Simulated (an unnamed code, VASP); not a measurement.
## AlN: VASP beside the unnamed code

Aim: how closely do two programs agree when they are given the same cell, functional and k mesh? The cell comes out of the VASP series on this material, whose earlier steps may have relaxed, scaled or displaced it; both programs get it as it stands.

Calculated with the unnamed code; plane waves, with VASP 6.6.1 beside it; relaxation of cell and atoms at HSE06.

### Step 1. Set-up

Symmetry: P6_3mc, No. 186, hexagonal system. Conventional cell: a = 3.104 Å, b = 3.104 Å, c = 4.968 Å, α = 90.00°, β = 90.00°, γ = 120.00°. Nearest to Al lie 4 N at 1.89 to 1.90 Å. N has 4 Al at 1.89 to 1.90 Å nearest. Farther neighbours and most contacts between anions are not listed.

### Step 2. VASP: relaxation of cell and atoms, HSE06

The relaxed volume is the usual yardstick between codes: its relative difference is about their pressure difference at one cell divided by the bulk modulus.

Lines of VASP's logs that name or quote its potential files are left out.

INCAR reads:

```
SYSTEM = AlN
PREC = Accurate
ENCUT = 520
EDIFF = 1E-06
NELM = 100
ISMEAR = 0
SIGMA = 0.03
LREAL = .FALSE.
ALGO = Normal
LHFCALC = .TRUE.
AEXX = 0.25
GGA = PE
HFSCREEN = 0.2
LASPH = .TRUE.
NBANDS = 14
PRECFOCK = Fast
LORBIT = 11
LWAVE = .FALSE.
LCHARG = .FALSE.
KPAR = 8
IBRION = 2
NSW = 50
ISIF = 3
EDIFFG = -0.006
```

POSCAR reads:

```
AlN
1.0
    3.1035875100      0.0000000000      0.0000000000
   -1.5517937551      2.6877856266      0.0000000000
    0.0000000000      0.0000000000      4.9683428411
Al N
2 2
Direct
    0.6666666667      0.3333333333      0.5015173853
    0.3333333333      0.6666666667      0.0015173853
    0.6666666667      0.3333333333      0.8834826147
    0.3333333333      0.6666666667      0.3834826147
```

KPOINTS reads:

```
Automatic mesh
0
Gamma
5 5 3
0 0 0
```

Potentials, in the order of the species: Al and N (PBE family, release 64).

Started as:

```
$ mpirun -np 8 vasp_std
```

Numbers of over 12 decimals in the logs are rounded to 6 here.

What it wrote:

```text
[banner, memory and clock lines left out]
running    8 mpi-ranks, on    1 nodes
 distrk:  each k-point on    1 cores,    8 groups
 distr:  one band on    1 cores,    1 groups

 POSCAR found type information on POSCAR AlN
 POSCAR found :  2 types and       4 ions
|                                                                             |
|           W    W    AA    RRRRR   N    N  II  N    N   GGGG   !!!           |
|           W    W   A  A   R    R  NN   N  II  NN   N  G    G  !!!           |
|           W    W  A    A  R    R  N N  N  II  N N  N  G       !!!           |
|           W WW W  AAAAAA  RRRRR   N  N N  II  N  N N  G  GGG   !            |
|           WW  WW  A    A  R   R   N   NN  II  N   NN  G    G                |
|           W    W  A    A  R    R  N    N  II  N    N   GGGG   !!!           |
|                                                                             |
|     For optimal performance we recommend to set                             |
|       NCORE = 2 up to number-of-cores-per-socket                            |
|     NCORE specifies how many cores store one orbital (NPAR=cpu/NCORE).      |
|     This setting can greatly improve the performance of VASP for DFT.       |
|     The default, NCORE=1 might be grossly inefficient on modern             |
|     multi-core architectures or massively parallel machines. Do your        |
|     Unfortunately you need to use the default for GW and RPA                |
|     calculations (for HF NCORE is supported but not extensively tested      |
|     yet).                                                                   |
|                                                                             |

 LDA part: xc-table for (Slater+PW92), standard interpolation
 found WAVECAR, reading the header
 POSCAR, INCAR and KPOINTS ok, starting setup
 FFT: planning ... GRIDC
 FFT: planning ... GRID_SOFT
 FFT: planning ... GRID
 reading WAVECAR
 the WAVECAR file was read successfully
 initial charge from wavefunction
 entering main loop
       N       E                     dE             d eps       ncg     rms          rms(c)
DAV:   1    -0.349591755602E+02   -0.34959E+02   -0.85391E-01   390   0.672E+00    0.124E+01
DAV:   2    -0.349593231359E+02   -0.14758E-03   -0.23535E-02   358   0.142E+00    0.804E+00
DAV:   3    -0.349562271512E+02    0.30960E-02   -0.72716E-03   358   0.623E-01    0.488E+00
DAV:   4    -0.349561428132E+02    0.84338E-04   -0.80133E-04   364   0.201E-01    0.294E+00
DAV:   5    -0.349559525056E+02    0.19031E-03   -0.67958E-05   358   0.776E-02    0.174E+00
DAV:   6    -0.349558957273E+02    0.56778E-04   -0.43758E-05   358   0.593E-02    0.101E+00
DAV:   7    -0.349558794452E+02    0.16282E-04   -0.56912E-06   364   0.231E-02    0.580E-01
DAV:   8    -0.349558738004E+02    0.56448E-05   -0.17076E-06   254   0.121E-02    0.339E-01
DAV:   9    -0.349558724893E+02    0.13112E-05   -0.98020E-07   248   0.881E-03    0.195E-01
DAV:  10    -0.349558722387E+02    0.25057E-06   -0.33351E-07   236   0.522E-03
   1 F= -.34955872E+02 E0= -.34955872E+02  d E =-.349559E+02
 curvature:   0.00 expect dE= 0.000E+00 dE for cont linesearch  0.000E+00
 trial: gam= 0.00000 g(F)=  0.119E-06 g(S)=  0.337E-05 ort = 0.000E+00 (trialstep = 0.100E+01)
 search vector abs. value=  0.349E-05
 reached required accuracy - stopping structural energy minimisation
```

OUTCAR, selected parts (step 2):

```text
ion  position               nearest neighbor table
   1  0.667  0.333  0.502-   4 1.89   4 1.89   4 1.89   3 1.90   2 3.06   2 3.06   2 3.06   2 3.06
                             2 3.06   2 3.06
   2  0.333  0.667  0.002-   3 1.89   3 1.89   3 1.89   4 1.90   1 3.06   1 3.06   1 3.06   1 3.06
                             1 3.06   1 3.06
   3  0.667  0.333  0.883-   2 1.89   2 1.89   2 1.89   1 1.90
   4  0.333  0.667  0.383-   1 1.89   1 1.89   1 1.89   2 1.90

  LATTYP: Found a hexagonal cell.
 ALAT       =     3.1035875100
 C/A-ratio  =     1.6008386505

 Subroutine GETGRP returns: Found 12 space group operations
 (whereof  6 operations were pure point group operations)

The static configuration has the point symmetry C_3v.
 The point group associated with its full space group is C_6v.

 Found     10 irreducible k-points:

   k-points           NKPTS =     10   k-points in BZ     NKDIM =     75   number of bands    NBANDS=     14

   dimension x,y,z NGX =    24 NGY =   24 NGZ =   40
   dimension x,y,z NGXF=    48 NGYF=   48 NGZF=   80

   ENCUT  =  520.0 eV  38.22 Ry    6.18 a.u.   5.77  5.77  9.24*2*pi/ulx,y,z

   NELECT =      16.0000    total number of electrons

 k-points in reciprocal lattice and weights: Automatic mesh
   0.00000000  0.00000000  0.00000000       0.013
   0.20000000  0.00000000  0.00000000       0.080
   0.40000000  0.00000000  0.00000000       0.080
   0.20000000  0.20000000  0.00000000       0.080
   0.40000000  0.20000000  0.00000000       0.080
   0.00000000  0.00000000  0.33333333       0.027
   0.20000000  0.00000000  0.33333333       0.160
   0.40000000  0.00000000  0.33333333       0.160
   0.20000000  0.20000000  0.33333333       0.160
   0.40000000  0.20000000  0.33333333       0.160

  exchange ACFDT corr.  =         0.00000000  see jH, gK, PRB 81, 115126

 average (electrostatic) potential at core
       1 -67.5949       2 -67.5949       3 -54.7870       4 -54.7870

 E-fermi :   5.4526

 k-point     1 :       0.0000    0.0000    0.0000
  band No.  band energies     occupation
    ...
      4       4.3393      2.00000
      5       4.3393      2.00000
      6       5.0668      2.00000
      7       5.0668      2.00000
      8       5.3132      2.00000
      9      10.9607      0.00000
     10      13.5220      0.00000
     11      17.8670      0.00000
     12      18.1479      0.00000
     13      18.1479      0.00000
    ...

 k-point     2 :       0.2000    0.0000    0.0000
  band No.  band energies     occupation
    ...
      4       2.3124      2.00000
      5       3.2802      2.00000
      6       3.7707      2.00000
      7       4.9271      2.00000
      8       5.0241      2.00000
      9      12.6321      0.00000
     10      14.7199      0.00000
     11      15.6469      0.00000
     12      16.7736      0.00000
     13      19.0169      0.00000
    ...

 k-point     3 :       0.4000    0.0000    0.0000
  band No.  band energies     occupation
    ...
      4       1.0331      2.00000
      5       1.1570      2.00000
      6       3.0884      2.00000
      7       3.8884      2.00000
      8       4.5923      2.00000
      9      12.7280      0.00000
     10      12.8732      0.00000
     11      15.0542      0.00000
     12      17.4204      0.00000
     13      18.0574      0.00000
    ...

  Total        0.0115929      0.0115929     -0.0033052     -0.0000000     -0.0000000      0.0000000
  in kB        0.4481575      0.4481575     -0.1277733     -0.0000000     -0.0000000      0.0000000
  external PRESSURE =       0.2561806 kB  Pullay stress =       0.0000000 kB

  energy-cutoff  :      520.00
  volume of cell :       41.44
      direct lattice vectors                 reciprocal lattice vectors
     3.103587510  0.000000000  0.000000000     0.322207767  0.186026741  0.000000000
    -1.551793755  2.687785627  0.000000000     0.000000000  0.372053482  0.000000000
     0.000000000  0.000000000  4.968342841     0.000000000  0.000000000  0.201274355

 POSITION                                       TOTAL-FORCE (eV/Angst)
 -----------------------------------------------------------------------------------
      1.55179      0.89593      2.49171         0.000000      0.000000      0.000784
     -0.00000      1.79186      0.00754        -0.000000      0.000000      0.000784
      1.55179      0.89593      4.38944        -0.000000      0.000000     -0.000784
     -0.00000      1.79186      1.90527         0.000000     -0.000000     -0.000784
 -----------------------------------------------------------------------------------
    total drift:                                0.000000      0.000000     -0.000517

  FREE ENERGIE OF THE ION-ELECTRON SYSTEM (eV)
  ---------------------------------------------------
  free  energy   TOTEN  =       -34.9558722387 eV

  energy  without entropy=      -34.9558722387  energy(sigma->0) =      -34.95587224

 reached required accuracy - stopping structural energy minimisation

 total charge
# of ion       s       p       d       tot
------------------------------------------
    1        0.421   0.460   0.000   0.881
    2        0.421   0.460   0.000   0.881
    3        1.223   2.659   0.000   3.882
    4        1.223   2.659   0.000   3.882
--------------------------------------------------
tot          3.288   6.239   0.000   9.527

[... 3 further parts left out ...]
```

CONTCAR:

```
AlN
   1.00000000000000
     3.1035875100000001    0.0000000000000000    0.0000000000000000
    -1.5517937551000001    2.6877856266000002    0.0000000000000000
     0.0000000000000000    0.0000000000000000    4.9683428411000001
  Al              N
     2     2
Direct
     0.6666666667000030    0.3333333332999970    0.5015173852999979
     0.3333333332999970    0.6666666667000030    0.0015173852999979
     0.6666666667000030    0.3333333332999970    0.8834826147000001
     0.3333333332999970    0.6666666667000030    0.3834826147000001
```

(Continued in part 2 of 2.)

[Lines on the potential files, build, host, timing and source positions are cut from VASP's logs without a mark.]

[Logs are printed without paths, hosts, clocks, repeated set-up lines and the standing remarks that a program may print on its own settings, such as how far it seeks lower states.]

[Hosts, paths, dates, database ids (printed as entryN), source tags and the programs' standing remarks are cut or masked in the printed files.]
